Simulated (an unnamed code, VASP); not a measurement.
# WS2 (Tungstenite): VASP beside the unnamed code

Aim: how closely do two programs agree when they are given the same cell, functional and k mesh? The cell is taken from a series of runs on this material, whose earlier steps may have relaxed, scaled, displaced or heated it; both programs get it as it stands.

Main program and level: unnamed code; plane waves, with VASP 6.6.1 beside it; r2SCAN with rVV10, r2SCAN with D4 and r2SCAN.

### Step 1. Set-up

The structure is hexagonal, space group P6_3/mmc (No. 194). Conventional cell: a = 3.180 Å, b = 3.180 Å, c = 15.700 Å, α = 90.00°, β = 90.00°, γ = 120.00°. Nearest to W lie 6 S at 2.41 Å. Nearest to S lie 3 W at 2.41 Å. Farther neighbours and most contacts between anions are not listed.

### Step 2. The unnamed code: single point, r2SCAN with rVV10

Unnamed-code runs on PAW files that the input asks for by source.

A single point takes one fixed geometry, so differences don't come from the geometry; what else differs is listed under the comparison.

The input, input.yaml:

```yaml
crystal:
  lattice:
    - [3.18, 0.0, 0.0]
    - [-1.59, 2.753960784, 0.0]
    - [0.0, 0.0, 15.7]
  atoms:
    - { symbol: W, position: [0.3333333333, 0.6666666667, 0.148089172] }
    - { symbol: W, position: [0.6666666667, 0.3333333333, 0.648089172] }
    - { symbol: S, position: [0.3333333333, 0.6666666667, 0.548566879] }
    - { symbol: S, position: [0.6666666667, 0.3333333333, 0.048566879] }
    - { symbol: S, position: [0.3333333333, 0.6666666667, 0.747611465] }
    - { symbol: S, position: [0.6666666667, 0.3333333333, 0.247611465] }
kpoints:
  mp_grid: { grid: [12, 12, 2] }
hamiltonian:
  xc: r2scan
  pseudopotentials: { kind: paw, source: dft }
  dispersion: rvv10
scf:
  occupations: { method: fixed }
  n_extra_bands: 6
  convergence: { dr2_threshold: 1.0e-09 }
output:
  eigenvalues: true
  forces: true
  stress: true
```

On the command line:

```bash
dft run input.yaml --threads 16 --pin off --max-ram 73728MiB --backend cpu --events-out ev --progress --plain --runs-dir out
```

Numbers of over 12 decimals in the logs are rounded to 6 here.

Log:

```text
Warning: output.stress: scf.convergence.dr2_threshold = 1e-9 eV is looser than the 6e-10 eV advised for a printed stress (1e-10 eV for each atom of the cell: 6). What an SCF threshold leaves in a stress goes as its square root, and in the free energy as the threshold itself, and one threshold admits the most on a small cell: [figures from the program's tests cut] Set scf.convergence.dr2_threshold to 6e-10 eV or tighter. The threshold is an SCF's pass mark: one that does not reach it within its budget of iterations ends unconverged, or closes short of it on a stop that the run arms, and scf.convergence.dr2_threshold's page says what that costs each kind of run
scf.n_extra_bands = 6 over 40 filled bands (N_el = 80.0): the run solves 46 bands
Engine: dft, aarch64-unknown-linux-gnu
Pseudopotentials: kind: paw
Pseudopotential: W, paw, valence charge 28, recommended cutoff 950 eV (meta_gga), W.paw
Pseudopotential: S, paw, valence charge 6, recommended cutoff 510 eV (normal), S.paw
Functional definition: r2SCAN+rVV10
  parameter k0 = 0.174
  parameter k1 = 0.065
  parameter a1 = 4.9479
  exchange = r2scan_x(k0 = k0, k1 = k1, a1 = a1)
  correlation = r2scan_c + rvv10(11.95, 0.0093)
Crystal: 6 atoms, lattice volume = 137.494 Å³
Basis set: ecut = 950 eV, 9037 PW (Γ), exchange–correlation on 144×144×720 points (64 copies of the dense FFT grid, shifted against one another)
Bands: 46, of which v1, the nominal top of the filled ones, is band 40 counted from 1 (39 counted from 0)
Symmetry: 24 space group operations
Space group: P63/mmc (ITA 194), of the structure as read, at distance tolerance 5.2e-5 Å
k-points: 38 of 288
Non-local potential: W, projectors of the file, l = 0: 3, l = 1: 3, l = 2: 2, l = 3: 3
Non-local potential: S, projectors of the file, l = 0: 2, l = 1: 2, l = 2: 2
PAW form: soft (Blöchl's): semilocal exchange-correlation on the pseudo side does not see the compensation charge
rVV10 density: all electrons in the spheres
PAW frozen core: W, regenerated for the run's functional (the file was generated under x = pbe(κ = 0.804, μ = 0.219515), c = pbe(β = 0.066725))
PAW frozen core: S, regenerated for the run's functional (the file was generated under x = pbe(κ = 0.804, μ = 0.219515), c = pbe(β = 0.066725))
PAW one-centre angular grid: W, 974 points (default); XC on 224 Gauss nodes
PAW one-centre angular grid: S, 302 points (default); XC on 160 Gauss nodes
Initial density: superposition of atomic densities (chi_scale 0.1, normalization cell, long waves kept (reshape's long-wave potential 0.10 eV rms))
Initial wavefunctions: pseudopotential atomic-orbital guess
Functional: x = r2scan, c = r2scan + rvv10(b = 11.95, C = 0.0093); τ floored in thin density (d = 2e-4 eV/Å³)
SCF iter   1: F=—  HF=-39405.273407 eV  |F-HF|=—  |Δ(HF+E_count)|=         —  Δρ=3.60e-2  dr2=3.16e0  dr2_τ=2.10e-1  ethr=3.10e-3  ⟨swp⟩=6.0  Hψ=6999  notcnv=0  defer=122
preconditioner: auto → Resta (q_TF=auto, 2.493 Å⁻¹)  ε∞=2.8  [insulator: Δε(μ)=1.362 eV  Ē_g=18.917 eV  n_scr=42 (ndim 8)  ℏωp=25.3 eV  f_vac=0.248  ε∞_Penn≈2.8]
SCF iter   2: F=—  HF=-39404.979338 eV  |F-HF|=—  |Δ(HF+E_count)|=   2.94e-1  Δρ=2.22e-2  dr2=5.80e-1  dr2_τ=5.60e-2  ethr=3.10e-3  ⟨swp⟩=3.2  Hψ=2794  notcnv=0  defer=133
SCF iter   3: F=—  HF=-39404.963496 eV  |F-HF|=—  |Δ(HF+E_count)|=   1.58e-2  Δρ=1.05e-2  dr2=2.32e-1  dr2_τ=6.20e-2  ethr=7.25e-4  ⟨swp⟩=3.9  Hψ=3718  notcnv=0  defer=135
SCF iter   4: F=—  HF=-39404.951574 eV  |F-HF|=—  |Δ(HF+E_count)|=   1.19e-2  Δρ=3.08e-3  dr2=1.03e-2  dr2_τ=1.11e-3  ethr=2.90e-4  ⟨swp⟩=3.9  Hψ=3310  notcnv=0  defer=147
SCF iter   5: F=—  HF=-39404.954907 eV  |F-HF|=—  |Δ(HF+E_count)|=   3.33e-3  Δρ=8.25e-4  dr2=7.63e-4  dr2_τ=1.44e-4  ethr=1.29e-5  ⟨swp⟩=2.9  Hψ=3272  notcnv=0  defer=148
SCF iter   6: F=—  HF=-39404.954967 eV  |F-HF|=—  |Δ(HF+E_count)|=   5.97e-5  Δρ=2.28e-4  dr2=8.87e-5  dr2_τ=7.78e-6  ethr=9.53e-7  ⟨swp⟩=2.0  Hψ=3193  notcnv=0  defer=148
SCF iter   7: F=—  HF=-39404.955090 eV  |F-HF|=—  |Δ(HF+E_count)|=   1.23e-4  Δρ=5.51e-5  dr2=3.64e-6  dr2_τ=8.24e-7  ethr=1.11e-7  ⟨swp⟩=2.1  Hψ=2408  notcnv=0  defer=145
SCF iter   8: F=—  HF=-39404.954990 eV  |F-HF|=—  |Δ(HF+E_count)|=   9.96e-5  Δρ=1.20e-5  dr2=2.62e-7  dr2_τ=3.68e-8  ethr=4.55e-9  ⟨swp⟩=3.2  Hψ=3833  notcnv=0  defer=131
SCF iter   9: F=—  HF=-39404.954991 eV  |F-HF|=—  |Δ(HF+E_count)|=   6.20e-7  Δρ=2.45e-6  dr2=1.38e-8  dr2_τ=7.59e-10  ethr=3.27e-10  ⟨swp⟩=2.3  Hψ=2476  notcnv=0  defer=132
SCF iter  10: F=-39404.954991 eV  HF=-39404.954991 eV  |F-HF|=6.18e-10  |Δ(HF+E_count)|=   1.94e-8  Δρ=5.56e-7  dr2=6.51e-10  dr2_τ=3.33e-11  ethr=1.25e-12  ⟨swp⟩=14.9  Hψ=12370  notcnv=0
SCF 1 converged in 10 iterations: F = -39404.954991 eV  dr2 = 6.51e-10
  greatest PAW one-centre occupation: 0.999 electrons in one spin orbital (limit 2), on the W atom at site 1 (counted from 0), in its partial waves of l = 0
SCF converged after 10 iterations
Free energy (F): -39404.954991 eV
Harris-Foulkes:  -39404.954991 eV  (|F-HF|=6.18e-10)
Internal energy: -39404.954991 eV  (E = F + TS)
E sigma→0 (E₀):  -39404.954991 eV
Fermi energy:    8.427529 eV
--- Per-component energies (eV) ---
  E_band       = -1120.348116
  E_kinetic    = 1973.239161
  E_local      = -35278.842709  (includes V_loc(G=0)·N_el)
  E_nonlocal   = 3544.957762
  E_hartree    = 13786.662502
  E_xc         = -819.901470
  E_vxc        = -1070.751461  (∫ρ·V_xc dr)
  E_paw        = -17577.727690  (= ΣΔE_a)
  E_vpaw       = 2071.478701  (= ΣTr[D̂ρ^β])
  E_aug_tail   = -0.000101  (compensation charges beyond the density's cutoff)
  E_vtau       = 66.244396  (kinetic-family band-sum trace: ∫τ·v_τ [+ j·A + Jᵃ·Aᵃ] dr)
  E_ewald      = -5031.875419
  E_core_change = -1.467027  (= ΣΔE_core)
  E_smearing   = -0.000000  (= −TS)
  E_closure    = 0.000000  (closes the sum)
  Σ components = -39404.954991   (vs F -39404.954991, Δ=0.00e0)
--- Forces (eV/Å), atoms counted from 1 ---
  atom   1  W     -0.00000000     0.00000000     0.00000000
  atom   2  W      0.00000000    -0.00000000     0.00000000
  atom   3  S     -0.00000000     0.00000000     0.02489384
  atom   4  S      0.00000000     0.00000000     0.02489384
  atom   5  S     -0.00000000     0.00000000    -0.02489384
  atom   6  S      0.00000000     0.00000000    -0.02489384
  max |Σ_I F_I| component: 6.01e-17 eV/Å
--- Stress (GPa, compression-positive) ---
       -0.999592       0.000000      -0.000000
       -0.000000      -0.999592      -0.000000
       -0.000000      -0.000000      -1.175335
  P = ⅓ Tr σ = -1.0582 GPa (-10.582 kbar)
--- Band table (eV; the first three rows and the last of 38) ---
  k-point 0: bands = [... 36 lower, 6.5427, 6.5427, 8.1276, 8.4275, 11.3878, 11.3878, 11.3881, 11.3881, ... 2 higher]
  k-point 1: bands = [... 36 lower, 6.5423, 6.5423, 8.2894, 8.2894, 11.3880, 11.3880, 11.3880, 11.3880, ... 2 higher]
  k-point 2: bands = [... 36 lower, 6.7033, 6.8458, 8.0899, 8.3363, 11.2057, 11.2894, 11.3168, 11.3191, ... 2 higher]
  k-point 37: bands = [... 36 lower, 5.7989, 5.7989, 8.2794, 8.2794, 10.2160, 10.2160, 11.8759, 11.8759, ... 2 higher]
```

Run time: 8.9 s. Hardware: 16 threads of Arm Neoverse V2, shared host; peak memory 3.3 GiB.

Reading the cycles: dr2 is the Hartree energy of the density residual (eV), the measure of convergence; HF is the Harris–Foulkes estimate of the energy, which meets the free energy F at convergence.

The run ends at a pressure of -1.06 GPa, with forces up to 0.025 eV/Å.

[end of part 1 of 3]

[Lines on the potential files, build, host, timing and source positions are cut from VASP's logs without a mark.]

[Logs are printed without paths, hosts, clocks, repeated set-up lines and the standing remarks that a program may print on its own settings, such as how far it seeks lower states.]

[Hosts, paths, dates, database ids (printed as entryN), source tags and the programs' standing remarks are cut or masked in the printed files.]

[VASP runs that did not converge can be left out without a line of their own.]
